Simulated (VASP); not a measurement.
# LiPb (R-3m) in VASP: further runs, part 2 of 3

VASP 6.6.1.

### 3 Single point, r2SCAN (strain +0.050 along x and y, +0.000 along z)

POSCAR

```
LiPb
1.0
    2.6181752981      1.5116042131      2.0626700000
   -2.6181752981      1.5116042131      2.0626700000
    0.0000000000     -3.0232084263      2.0626700000
Li Pb
1 1
Direct
    0.5000000000      0.5000000000      0.5000000000
    0.0000000000      0.0000000000      0.0000000000
```

INCAR.step1

```
SYSTEM = LiPb
PREC = Accurate ; ENCUT = 520
ISMEAR = 0 ; SIGMA = 0.15
LREAL = .False. ; LASPH = .True.
NELM = 60 ; NBANDS = 16
GGA = PE ; ALGO = Normal
EDIFF = 1E-4 ; LWAVE = .True.
LCHARG = .False.
```

INCAR.step2

```
SYSTEM = LiPb
PREC = Accurate ; ENCUT = 520
EDIFF = 1E-6 ; ISMEAR = 0
SIGMA = 0.15 ; LREAL = .False.
LASPH = .True. ; NELM = 60
ALGO = Normal ; ISIF = 2
LWAVE = .False. ; LCHARG = .False.
METAGGA = R2SCAN ; LMIXTAU = .True.
NBANDS = 16 ; ISTART = 1
```

KPOINTS

```
regular mesh
0
Gamma
  12 12 12
  0 0 0
```

Potentials or basis: VASP PAW PBE potentials, release 64 (Li_sv, Pb_d).

The run is started by

```console
$ cat potpaw_PBE.64/Li_sv/POTCAR potpaw_PBE.64/Pb_d/POTCAR > POTCAR
$ cp INCAR.step1 INCAR
$ mpirun -np 1 vasp_std > vasp.out
$ cp INCAR.step2 INCAR
$ mpirun -np 1 vasp_std > vasp.out
```

OUTCAR:

```text
SYSTEM = LiPb
   PREC = Accurate
   ENCUT = 520
   EDIFF = 1E-6
   ISMEAR = 0
   LREAL = .False.
   LASPH = .True.
   NELM = 60
   ISIF = 2
   METAGGA = R2SCAN
   ISTART = 1

 ion  position               nearest neighbor table
   1  0.500  0.500  0.500-   2 3.09   2 3.09   2 3.19   2 3.19   2 3.19   2 3.19   2 3.19   2 3.19

   2  0.000  0.000  0.000-   1 3.09   1 3.09   1 3.19   1 3.19   1 3.19   1 3.19   1 3.19   1 3.19

  LATTYP: Found a trigonal (rhomboedric) cell.
 ALAT       =     3.6598356135
 COS(alpha) =    -0.0235387283

  Lattice vectors:

 A1 = (   2.6181752981,   1.5116042131,   2.0626700000)
 A2 = (  -2.6181752981,   1.5116042131,   2.0626700000)
 A3 = (   0.0000000000,  -3.0232084263,   2.0626700000)

Analysis of symmetry for initial positions (statically):
=====================================================================
 Subroutine PRICEL returns:
 Original cell was already a primitive cell.

 Routine SETGRP: Setting up the symmetry group for a
 trigonal (rhombohedral) supercell.

 Subroutine GETGRP returns: Found 12 space group operations
 (whereof 12 operations were pure point group operations)
 out of a pool of 12 trial point group operations.

[... 157 lines left out ...]
  ---------------------------------------------------
  free energy    TOTEN  =       -59.27469735 eV

  energy without entropy =      -59.26485271  energy(sigma->0) =      -59.26977503

 E-fermi :   4.6563     XC(G=0):  -9.7289

 val. band max:        4.6499770784   @ k =  -0.3333   0.4167   0.3333
 cond. band min:       4.6716431266   @ k =  -0.2500   0.4167   0.0833
 fundamental gap:      0.0216660482
 Fermi energy:         4.6562675685

 k-point     1 :       0.0000    0.0000    0.0000
  band No.  band energies     occupation
      1     -43.9336      2.00000
      2     -12.7454      2.00000
      3     -12.7454      2.00000
      4     -12.5559      2.00000
      5     -12.5523      2.00000
      6     -12.5523      2.00000
[... 433 lines left out ...]
      3     -12.6315      2.00000
      4     -12.6089      2.00000
      5     -12.5644      2.00000
      6     -12.5576      2.00000
[... 8 lines left out ...]
     15      15.3636      0.00000
     16      17.2856      0.00000

 [... further k-points ...]
[... 5 lines left out ...]
  --------------------------------------------------------------------------------------
  -------------------------------------------------------------------------------------
  Total       -1.0175051     -1.0175051     -0.6673438      0.0000000      0.0000000      0.0000000
  in kB      -33.2835282    -33.2835282    -21.8294304      0.0000000      0.0000000      0.0000000
  external PRESSURE =     -29.4654956 kB  Pullay stress =       0.0000000 kB

 VOLUME and BASIS-vectors are now :
 -----------------------------------------------------------------------------
  energy-cutoff  :      520.00
  volume of cell :       48.98
      direct lattice vectors                 reciprocal lattice vectors
     2.618175298  1.511604213  2.062670000     0.190972698  0.110258138  0.161602842
    -2.618175298  1.511604213  2.062670000    -0.190972698  0.110258138  0.161602842
     0.000000000 -3.023208426  2.062670000     0.000000000 -0.220516277  0.161602842

 POSITION                                       TOTAL-FORCE (eV/Angst)
 -----------------------------------------------------------------------------------
      0.00000     -0.00000      3.09400         0.000000     -0.000000      0.000000
      0.00000      0.00000      0.00000         0.000000      0.000000     -0.000000
 -----------------------------------------------------------------------------------
    total drift:                               -0.000000     -0.000000      0.000000

  FREE ENERGIE OF THE ION-ELECTRON SYSTEM (eV)
  ---------------------------------------------------
  free  energy   TOTEN  =       -59.2746973469 eV

  energy  without entropy=      -59.2648527143  energy(sigma->0) =      -59.26977503
```

OUTCAR.step1:

```text
SYSTEM = LiPb
   PREC = Accurate
   ENCUT = 520
   ISMEAR = 0
   LREAL = .False.
   LASPH = .True.
[... 679 lines left out ...]
      0.00000     -0.00000      3.09400        -0.000000     -0.000000     -0.000000
      0.00000      0.00000      0.00000         0.000000      0.000000      0.000000
 -----------------------------------------------------------------------------------
    total drift:                               -0.000000     -0.000000      0.000000

  FREE ENERGIE OF THE ION-ELECTRON SYSTEM (eV)
  ---------------------------------------------------
  free  energy   TOTEN  =        -5.9946763349 eV

  energy  without entropy=       -5.9838205683  energy(sigma->0) =       -5.98924845
```

OSZICAR.step1:

```text
N       E                     dE             d eps       ncg     rms          rms(c)
DAV:   1     0.132954817225E+03    0.13295E+03   -0.77011E+03  6048   0.111E+03
DAV:   2     0.339938570182E+01   -0.12956E+03   -0.12489E+03  6488   0.304E+02
DAV:   3    -0.579364211382E+01   -0.91930E+01   -0.90881E+01 11304   0.726E+01
DAV:   4    -0.602675286813E+01   -0.23311E+00   -0.23220E+00  7352   0.897E+00
DAV:   5    -0.603511432285E+01   -0.83615E-02   -0.83582E-02  9808   0.174E+00    0.103E+00
DAV:   6    -0.600211511089E+01    0.32999E-01   -0.44208E-02  7952   0.308E+00    0.515E-01
DAV:   7    -0.599514343277E+01    0.69717E-02   -0.16323E-02  8536   0.164E+00    0.160E-01
DAV:   8    -0.599466938957E+01    0.47404E-03   -0.11205E-03  8848   0.440E-01    0.161E-02
DAV:   9    -0.599467633491E+01   -0.69453E-05   -0.88808E-05  6400   0.874E-02
   1 F= -.59946763E+01 E0= -.59892485E+01  d E =-.108558E-01
```

Run time: 3.9 min. Hardware: 1 thread of Intel Xeon 6975P-C (Granite Rapids), shared host; peak memory 0.26 GiB.

What came out:

```
Free energy            : -59.2747 eV
Band gap on the k mesh : zero (an odd number of electrons rules out a gap without spin polarisation)
```

Levels at points of the mesh, in eV from the Fermi level:
```
           k point  band 5  band 6  band 7  band 8  band 9  band 10  band 11  band 12  band 13  band 14
(0.00, 0.00, 0.00)  -17.21  -17.21  -10.58    2.10    2.39     2.39     5.39     6.51     6.51    12.60
(0.50, 0.00, 0.00)  -17.22  -17.20   -9.17   -3.83    4.26     4.42     5.96     7.65     7.72     8.65
(0.50, 0.50, 0.00)  -17.26  -17.10   -7.64   -2.72   -2.56     2.54     5.97     8.85     9.22     9.65
(0.50, 0.50, 0.50)  -17.10  -17.10   -6.23   -0.72   -0.72    -0.48     2.73     2.73     3.02     6.82
```

Caveat: the cell differs from its parent crystal (strain +0.050 along x and y, +0.000 along z); the cutoff is under 1.25 times the usual one of these potentials, so pressure, stress and relaxed cells hold a basis-set (Pulay) error; the PAW data sets were made with another functional, which shifts forces and pressure a little; spin-orbit coupling is left out, which moves the levels of the heavy elements.

(Continued in part 3 of 3.)

The gap in the log of VASP goes by the Fermi energy; the results here count the filled bands.